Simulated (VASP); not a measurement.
# CsPbBr3: formation energy of a point defect, part 5 of 10

How easily does a point defect form in CsPbBr3? The host is relaxed first, then a supercell is run with and without the defect. The start is a cell from a database of measured crystal structures.

VASP 6.6.1, plane waves and PAW; the level of theory is named at each step.

So far. Step 2 (The host at zero pressure): The run ended after 3 ionic steps, 0.070 eV below its first step, once forces and stress met EDIFFG = -0.02. Step 3 (Relax the host again, on a new basis): The run ended after 3 ionic steps, 0.005 eV below its first step, once forces and stress met EDIFFG = -0.02.

## Step 5: The perfect supercell

Level of this step: LDA; plane waves and PAW (Pb, Cs_sv, Br) (VASP).

System of this step: CsPbBr3. Symmetry: Pm-3m, No. 221, cubic system. The conventional cell has a = 5.773 Å, b = 5.773 Å, c = 5.773 Å, α = 90.00°, β = 90.00°, γ = 90.00°. Nearest to Pb lie 6 Br at 2.89 Å. Nearest to Cs lie 12 Br at 4.08 Å. Nearest to Br lie 2 Pb at 2.89 Å and 4 Cs at 4.08 Å. Farther neighbours and most contacts between anions are not listed.

The same cell, mesh and cutoff without the defect give the energy to subtract and, in a gapped host, the band edges to count from, so that most errors cancel.

INCAR reads:

```
SYSTEM = CsPbBr3
PREC = Normal
ENCUT = 320
EDIFF = 1E-05
NELM = 120
ISMEAR = 0
SIGMA = 0.05
LREAL = Auto
ALGO = Fast
GGA = CA
NBANDS = 164
LORBIT = 11
LWAVE = .FALSE.
LCHARG = .FALSE.
NCORE = 4
LASPH = .TRUE.
```

POSCAR reads:

```
CsPbBr3
1.0
   11.5461367596      0.0000000000      0.0000000000
    0.0000000000     11.5461367596      0.0000000000
    0.0000000000      0.0000000000     11.5461367596
Pb Cs Br
8 8 24
Direct
    0.2500000000      0.2500000000      0.2500000000
    0.2500000000      0.2500000000      0.7500000000
    0.2500000000      0.7500000000      0.2500000000
    0.2500000000      0.7500000000      0.7500000000
    0.7500000000      0.2500000000      0.2500000000
    0.7500000000      0.2500000000      0.7500000000
    0.7500000000      0.7500000000      0.2500000000
    0.7500000000      0.7500000000      0.7500000000
    0.0000000000      0.0000000000      0.0000000000
    0.0000000000      0.0000000000      0.5000000000
    0.0000000000      0.5000000000      0.0000000000
    0.0000000000      0.5000000000      0.5000000000
    0.5000000000      0.0000000000      0.0000000000
    0.5000000000      0.0000000000      0.5000000000
    0.5000000000      0.5000000000      0.0000000000
    0.5000000000      0.5000000000      0.5000000000
    0.2500000000      0.2500000000      0.0000000000
    0.2500000000      0.2500000000      0.5000000000
    0.2500000000      0.7500000000      0.0000000000
    0.2500000000      0.7500000000      0.5000000000
    0.7500000000      0.2500000000      0.0000000000
    0.7500000000      0.2500000000      0.5000000000
    0.7500000000      0.7500000000      0.0000000000
    0.7500000000      0.7500000000      0.5000000000
    0.2500000000      0.0000000000      0.2500000000
    0.2500000000      0.0000000000      0.7500000000
    0.2500000000      0.5000000000      0.2500000000
    0.2500000000      0.5000000000      0.7500000000
    0.7500000000      0.0000000000      0.2500000000
    0.7500000000      0.0000000000      0.7500000000
    0.7500000000      0.5000000000      0.2500000000
    0.7500000000      0.5000000000      0.7500000000
    0.0000000000      0.2500000000      0.2500000000
    0.0000000000      0.2500000000      0.7500000000
    0.0000000000      0.7500000000      0.2500000000
    0.0000000000      0.7500000000      0.7500000000
    0.5000000000      0.2500000000      0.2500000000
    0.5000000000      0.2500000000      0.7500000000
    0.5000000000      0.7500000000      0.2500000000
    0.5000000000      0.7500000000      0.7500000000
```

KPOINTS reads:

```
Automatic mesh
0
Gamma
1 1 1
0 0 0
```

PAW data sets: Pb, Cs_sv and Br (LDA family, release 64).

On the command line:

```
$ mpirun -np 4 vasp_gam
```

The program printed:

```text
[banner, memory and clock lines left out]
running    4 mpi-ranks, on    1 nodes
 distrk:  each k-point on    4 cores,    1 groups
 distr:  one band on    4 cores,    1 groups

 POSCAR found type information on POSCAR PbCsBr
 POSCAR found :  3 types and      40 ions
 LDA part: xc-table for (Slater(with rela. corr.)+CA(PZ))
 , standard interpolation
 POSCAR, INCAR and KPOINTS ok, starting setup
 FFT: planning ... GRIDC
 FFT: planning ... GRID_SOFT
 FFT: planning ... GRID
 WAVECAR not read
 entering main loop
       N       E                     dE             d eps       ncg     rms          rms(c)
DAV:   1     0.243020065981E+04    0.24302E+04   -0.89566E+04   328   0.987E+02
DAV:   2     0.252211290390E+03   -0.21780E+04   -0.20916E+04   536   0.221E+02
DAV:   3    -0.127895129708E+03   -0.38011E+03   -0.37500E+03   384   0.103E+02
DAV:   4    -0.141673316752E+03   -0.13778E+02   -0.13756E+02   368   0.221E+01
DAV:   5    -0.141936429067E+03   -0.26311E+00   -0.26303E+00   392   0.312E+00    0.398E+01
RMM:   6    -0.137367237014E+03    0.45692E+01   -0.80545E+00   346   0.356E+00    0.255E+01
RMM:   7    -0.137323734771E+03    0.43502E-01   -0.15571E+01   387   0.443E+00    0.795E+00
RMM:   8    -0.137112864626E+03    0.21087E+00   -0.71833E-01   367   0.152E+00    0.752E+00
RMM:   9    -0.136766189834E+03    0.34667E+00   -0.11337E+00   370   0.141E+00    0.226E+00
RMM:  10    -0.136773745180E+03   -0.75553E-02   -0.24317E-01   359   0.746E-01    0.201E+00
RMM:  11    -0.136766455221E+03    0.72900E-02   -0.22310E-02   364   0.274E-01    0.623E-01
RMM:  12    -0.136769821831E+03   -0.33666E-02   -0.27395E-02   366   0.253E-01    0.846E-01
RMM:  13    -0.136766649384E+03    0.31724E-02   -0.89133E-03   362   0.149E-01    0.117E-01
RMM:  14    -0.136766904918E+03   -0.25553E-03   -0.31381E-03   380   0.827E-02    0.170E-01
RMM:  15    -0.136766761584E+03    0.14333E-03   -0.25216E-04   335   0.299E-02    0.415E-02
RMM:  16    -0.136766750347E+03    0.11237E-04   -0.96029E-05   321   0.142E-02    0.186E-02
RMM:  17    -0.136766751229E+03   -0.88180E-06   -0.13862E-05   208   0.569E-03
   1 F= -.13676675E+03 E0= -.13676675E+03  d E =-.342657E-13
```

It took 48 s on 4 MPI ranks of AMD EPYC 7R43, shared host; peak memory 0.58 GiB.

OUTCAR, selected parts (step 5):

```text
   k-points           NKPTS =      1   k-points in BZ     NKDIM =      1   number of bands    NBANDS=    164

   ENCUT  =  320.0 eV  23.52 Ry    4.85 a.u.  16.84 16.84 16.84*2*pi/ulx,y,z

   NELECT =     272.0000    total number of electrons

 E-fermi :   1.6804

 k-point     1 :       0.0000    0.0000    0.0000
  band No.  band energies     occupation
    ...
    132      -0.1908      2.00000
    133       0.6255      2.00000
    134       0.6255      2.00000
    135       0.6255      2.00000
    136       1.4185      2.00000
    137       2.4598      0.00000
    138       2.4598      0.00000
    139       2.4598      0.00000
    140       3.0935      0.00000
    141       3.0935      0.00000
    ...

  Total       15.3562631     15.3562631     15.3562631      0.0000000     -0.0000000     -0.0000000
  in kB       15.9840208     15.9840208     15.9840208      0.0000000     -0.0000000     -0.0000000
  external PRESSURE =      15.9840208 kB  Pullay stress =       0.0000000 kB

 POSITION                                       TOTAL-FORCE (eV/Angst)
 -----------------------------------------------------------------------------------
      2.88653      2.88653      2.88653         0.000000     -0.000000     -0.000000
      2.88653      2.88653      8.65960        -0.000000      0.000000      0.000000
      2.88653      8.65960      2.88653        -0.000000      0.000000      0.000000
      2.88653      8.65960      8.65960        -0.000000     -0.000000      0.000000
      8.65960      2.88653      2.88653         0.000000      0.000000      0.000000
      8.65960      2.88653      8.65960        -0.000000      0.000000      0.000000
      8.65960      8.65960      2.88653        -0.000000     -0.000000     -0.000000
      8.65960      8.65960      8.65960        -0.000000     -0.000000      0.000000
      0.00000      0.00000      0.00000         0.000000     -0.000000     -0.000000
      0.00000      0.00000      5.77307        -0.000000      0.000000     -0.000000
      0.00000      5.77307      0.00000        -0.000000     -0.000000      0.000000
      0.00000      5.77307      5.77307        -0.000000     -0.000000     -0.000000
      5.77307      0.00000      0.00000         0.000000      0.000000      0.000000
      5.77307      0.00000      5.77307         0.000000     -0.000000      0.000000
      5.77307      5.77307      0.00000         0.000000     -0.000000      0.000000
      5.77307      5.77307      5.77307        -0.000000     -0.000000      0.000000
      2.88653      2.88653      0.00000        -0.000000      0.000000      0.000000
      2.88653      2.88653      5.77307         0.000000     -0.000000     -0.000000
      2.88653      8.65960      0.00000         0.000000     -0.000000     -0.000000
      2.88653      8.65960      5.77307        -0.000000      0.000000      0.000000
      8.65960      2.88653      0.00000        -0.000000     -0.000000      0.000000
      8.65960      2.88653      5.77307         0.000000     -0.000000      0.000000
      8.65960      8.65960      0.00000        -0.000000      0.000000      0.000000
      8.65960      8.65960      5.77307         0.000000     -0.000000     -0.000000
[...]
-----------------------------------------------------------------------------------
    total drift:                                0.000000      0.000000     -0.000000

  FREE ENERGIE OF THE ION-ELECTRON SYSTEM (eV)
  ---------------------------------------------------
  free  energy   TOTEN  =      -136.7667512288 eV

  energy  without entropy=     -136.7667512288  energy(sigma->0) =     -136.76675123

[... 1 part as in an earlier step ...]

[... 9 further parts left out ...]
```

This step gave:

```yaml
electronic_cycles: 17
electrons: 272
free_energy_toten: -136.7668 eV
fermi_energy: 1.680 eV
gap_on_the_k_mesh: 1.041 eV
```

No direct gap is given, since this cell folds other wave vectors onto the zone centre.

At this cutoff and mesh the cell shows a pressure of 1.6 GPa, where the relaxation had removed it. It comes from the smaller basis, the coarser mesh or a moment that this cell holds.

The perfect cell has a gap of 1.04 eV on this mesh, with its valence-band top at 1.419 eV, and charged states follow.

## Step 6: Reference B

This step: LDA; plane waves and PAW (B) (VASP 6.6.1).

System of this step: B. It takes space group R-3m (No. 166, trigonal). The conventional cell has a = 4.898 Å, b = 4.898 Å, c = 12.524 Å, α = 90.00°, β = 90.00°, γ = 120.00°. Nearest to B lie 6 B at 1.67 to 1.80 Å. Nearest to B lie 5 B at 1.77 to 1.80 Å.

The reference for B is its crystal, relaxed at the cutoff of the large cell.

INCAR reads:

```
SYSTEM = B
PREC = Normal
ENCUT = 320
EDIFF = 1E-05
NELM = 120
ISMEAR = 0
SIGMA = 0.1
LREAL = Auto
ALGO = Fast
GGA = CA
NBANDS = 30
LORBIT = 11
LWAVE = .FALSE.
LCHARG = .FALSE.
KPAR = 4
LASPH = .TRUE.
IBRION = 2
NSW = 25
ISIF = 3
EDIFFG = -0.02
POTIM = 0.4
```

POSCAR reads:

```
B
1.0
    2.4491963929      1.4140441968      4.1747204365
   -2.4491963929      1.4140441968      4.1747204365
    0.0000000000     -2.8280883935      4.1747204365
B
12
Direct
    0.0099700400      0.6542851200      0.0099700400
    0.0099700400      0.0099700400      0.6542851200
    0.6542851200      0.0099700400      0.0099700400
    0.3457148800      0.9900299600      0.9900299600
    0.9900299600      0.3457148800      0.9900299600
    0.9900299600      0.9900299600      0.3457148800
    0.2205655700      0.6316348300      0.2205655700
    0.2205655700      0.2205655700      0.6316348300
    0.6316348300      0.2205655700      0.2205655700
    0.3683651700      0.7794344300      0.7794344300
    0.7794344300      0.3683651700      0.7794344300
    0.7794344300      0.7794344300      0.3683651700
```

KPOINTS reads:

```
Automatic mesh
0
Gamma
7 7 7
0 0 0
```

The projector-augmented-wave data sets are B (LDA family, release 64).

On the command line:

```
$ mpirun -np 4 vasp_std
```

The program printed:

```text
[banner, memory and clock lines left out]
running    4 mpi-ranks, on    1 nodes
 distrk:  each k-point on    1 cores,    4 groups
 distr:  one band on    1 cores,    1 groups

 POSCAR found type information on POSCAR B
 POSCAR found :  1 types and      12 ions
 LDA part: xc-table for (Slater(with rela. corr.)+CA(PZ))
 , standard interpolation
 POSCAR, INCAR and KPOINTS ok, starting setup
 FFT: planning ... GRIDC
 FFT: planning ... GRID_SOFT
 FFT: planning ... GRID
 WAVECAR not read
 entering main loop
       N       E                     dE             d eps       ncg     rms          rms(c)
DAV:   1     0.221291233767E+02    0.22129E+02   -0.12317E+04  2640   0.746E+02
DAV:   2    -0.909526949047E+02   -0.11308E+03   -0.10808E+03  3348   0.164E+02
DAV:   3    -0.947077130882E+02   -0.37550E+01   -0.37310E+01  3488   0.283E+01
DAV:   4    -0.947329130872E+02   -0.25200E-01   -0.25181E-01  3450   0.242E+00
DAV:   5    -0.947331953117E+02   -0.28222E-03   -0.28219E-03  3442   0.248E-01    0.106E+01
RMM:   6    -0.904485314692E+02    0.42847E+01   -0.44174E+00  2640   0.734E+00    0.560E+00
RMM:   7    -0.895154779333E+02    0.93305E+00   -0.30679E+00  2640   0.630E+00    0.168E+00
RMM:   8    -0.894644360016E+02    0.51042E-01   -0.26532E-01  2640   0.229E+00    0.425E-01
RMM:   9    -0.894566996561E+02    0.77363E-02   -0.81634E-02  2640   0.102E+00    0.194E-01
RMM:  10    -0.894553264143E+02    0.13732E-02   -0.87412E-03  2640   0.413E-01    0.435E-02
RMM:  11    -0.894553750167E+02   -0.48602E-04   -0.11672E-03  2641   0.136E-01    0.212E-02
RMM:  12    -0.894553868956E+02   -0.11879E-04   -0.14652E-04  2591   0.503E-02    0.779E-03
RMM:  13    -0.894553881614E+02   -0.12658E-05   -0.35803E-05  2151   0.212E-02
   1 F= -.89455388E+02 E0= -.89455388E+02  d E =-.894554E+02
 curvature:   0.00 expect dE= 0.000E+00 dE for cont linesearch  0.000E+00
 trial: gam= 0.00000 g(F)=  0.835E-02 g(S)=  0.237E+00 ort = 0.000E+00 (trialstep = 0.100E+01)
 search vector abs. value=  0.245E+00
 bond charge predicted
       N       E                     dE             d eps       ncg     rms          rms(c)
DAV:   1    -0.895465570859E+02   -0.91170E-01   -0.19557E+00  3144   0.940E+00    0.806E-01
RMM:   2    -0.895334188015E+02    0.13138E-01   -0.22118E-02  2640   0.749E-01    0.463E-01
RMM:   3    -0.895267261313E+02    0.66927E-02   -0.10424E-02  2640   0.455E-01    0.376E-02
RMM:   4    -0.895267523078E+02   -0.26176E-04   -0.62481E-04  2640   0.121E-01    0.188E-02
RMM:   5    -0.895267508944E+02    0.14134E-05   -0.72578E-05  2586   0.374E-02
   2 F= -.89526751E+02 E0= -.89526751E+02  d E =-.713627E-01
[...]
3 F= -.89543044E+02 E0= -.89543044E+02  d E =-.876557E-01
[...]
4 F= -.89552579E+02 E0= -.89552579E+02  d E =-.953502E-02
[...]
5 F= -.89552987E+02 E0= -.89552987E+02  d E =-.994327E-02
[...]
6 F= -.89554156E+02 E0= -.89554156E+02  d E =-.116837E-02
[...]
7 F= -.89554338E+02 E0= -.89554338E+02  d E =-.135077E-02
 curvature:  -0.39 expect dE=-0.156E-03 dE for cont linesearch -0.157E-06
 trial: gam= 0.10752 g(F)=  0.282E-03 g(S)=  0.112E-03 ort =-0.437E-04 (trialstep = 0.861E+00)
 search vector abs. value=  0.441E-03
 bond charge predicted
       N       E                     dE             d eps       ncg     rms          rms(c)
DAV:   1    -0.895545810498E+02   -0.23378E-03   -0.77327E-03  3042   0.462E-01    0.297E-02
RMM:   2    -0.895545229724E+02    0.58077E-04   -0.21217E-04  2640   0.753E-02    0.105E-02
RMM:   3    -0.895545200610E+02    0.29114E-05   -0.57819E-05  2543   0.292E-02
   8 F= -.89554520E+02 E0= -.89554520E+02  d E =-.182155E-03
 trial-energy change:   -0.000182  1 .order   -0.000179   -0.000336   -0.000022
 step:   0.9213(harm=  0.9213)  dis= 0.00105  next Energy=   -89.554517 (dE=-0.180E-03)
 reached required accuracy - stopping structural energy minimisation
```

It took 1.8 min on 4 MPI ranks; peak memory 0.49 GiB; 6.3 min of CPU time.

OUTCAR, selected parts (step 6):

```text
   k-points           NKPTS =     44   k-points in BZ     NKDIM =     44   number of bands    NBANDS=     30

   ENCUT  =  320.0 eV  23.52 Ry    4.85 a.u.   7.35  7.35  7.35*2*pi/ulx,y,z

   NELECT =      36.0000    total number of electrons

 E-fermi :   6.8589

 k-point     1 :       0.0000    0.0000    0.0000
  band No.  band energies     occupation
    ...
     14       1.7726      2.00000
     15       4.9158      2.00000
     16       5.6081      2.00000
     17       5.6081      2.00000
     18       6.0513      2.00000
     19       7.7527      0.00000
     20      11.0873      0.00000
     21      11.0873      0.00000
     22      11.1960      0.00000
     23      11.1960      0.00000
    ...

  Total       -0.0137264     -0.0137264      0.0262436      0.0000000      0.0000000      0.0000000
  in kB       -0.2637951     -0.2637951      0.5043516      0.0000000      0.0000000      0.0000000
  external PRESSURE =      -0.0077462 kB  Pullay stress =       0.0000000 kB

 POSITION                                       TOTAL-FORCE (eV/Angst)
 -----------------------------------------------------------------------------------
     -1.55476      0.89764      2.78431         0.000888     -0.000513     -0.002153
      0.00000     -1.79528      2.78431        -0.000000      0.001026     -0.002153
      1.55476      0.89764      2.78431        -0.000888     -0.000513     -0.002153
     -1.55476     -0.89764      9.58594         0.000888      0.000513      0.002153
      1.55476     -0.89764      9.58594        -0.000888      0.000513      0.002153
      0.00000      1.79528      9.58594        -0.000000     -0.001026      0.002153
     -0.98529      0.56886      4.42506        -0.001839      0.001062     -0.003206
      0.00000     -1.13772      4.42506        -0.000000     -0.002124     -0.003206
      0.98529      0.56886      4.42506         0.001839      0.001062     -0.003206
     -0.98529     -0.56886      7.94518        -0.001839     -0.001062      0.003206
      0.98529     -0.56886      7.94518         0.001839     -0.001062      0.003206
      0.00000      1.13772      7.94518        -0.000000      0.002124      0.003206
 -----------------------------------------------------------------------------------
    total drift:                                0.000000      0.000000     -0.000000

  FREE ENERGIE OF THE ION-ELECTRON SYSTEM (eV)
  ---------------------------------------------------
  free  energy   TOTEN  =       -89.5545200610 eV

  energy  without entropy=      -89.5545200610  energy(sigma->0) =      -89.55452006

[... 1 part as in an earlier step ...]

[... 15 further parts left out ...]
```

The run keeps the 12 symmetry operations of its start, so it cannot find a distortion of lower symmetry.

Step by step:

```
step  energy less that of the first step (eV)  largest force (eV/Å)  pressure (GPa)  volume (Å³)
   1                                   0.0000                0.1787           -9.15        86.75
   2                                  -0.0714                0.4216            3.65        82.67
   3                                  -0.0877                0.2732           -0.40        83.86
   4                                  -0.0972                0.1523            0.23        83.31
   5                                  -0.0976                0.1001            0.11        83.40
   6                                  -0.0988                0.0590           -0.05        83.36
   7                                  -0.0990                0.0319            0.00        83.37
   8                                  -0.0991                0.0038            0.00        83.37
```

```
conventional cell, symmetrised  before   after  change
                         a (Å)   4.898   4.832  -1.4 %
                         b (Å)   4.898   4.832  -1.4 %
                         c (Å)  12.524  12.370  -1.2 %
              volume (Å³/atom)    7.23    6.95  -3.9 %
```

Final coordinates:

```xyz
12
Lattice="2.4159 1.3948 4.1234 -2.4159 1.3948 4.1234 0.0000 -2.7896 4.1234" Properties=species:S:1:pos:R:3 pbc="T T T"
B    -1.5548    0.8976    2.7843
B     0.0000   -1.7953    2.7843
B     1.5548    0.8976    2.7843
B    -1.5548   -0.8976    9.5859
B     1.5548   -0.8976    9.5859
B     0.0000    1.7953    9.5859
B    -0.9853    0.5689    4.4251
B     0.0000   -1.1377    4.4251
B     0.9853    0.5689    4.4251
B    -0.9853   -0.5689    7.9452
B     0.9853   -0.5689    7.9452
B     0.0000    1.1377    7.9452
```

This step gave:

```
electronic cycles              : 41
electrons                      : 36
free energy (TOTEN)            : -89.5545 eV
Fermi energy                   : 6.859 eV
gap on the k-mesh              : 1.352 eV
least direct gap on the k-mesh : 1.684 eV
```

The run ended after 8 ionic steps, 0.099 eV below its first step, once forces and stress met EDIFFG = -0.02.

Energy at zero smearing: -89.55452 eV.

[end of part 5 of 10]

[Lines on the potential files, build, host, timing and source positions are cut from VASP's logs without a mark.]

[Logs are printed without paths, hosts, clocks, repeated set-up lines and the standing remarks that a program may print on its own settings, such as how far it seeks lower states.]

[Hosts, paths, dates, database ids (printed as entryN), source tags and the programs' standing remarks are cut or masked in the printed files.]

[In band tables of VASP the shares of atoms and orbitals are scaled to a sum of 1 inside the atoms' spheres.]

[Runs that stopped without an error message from VASP are left out.]
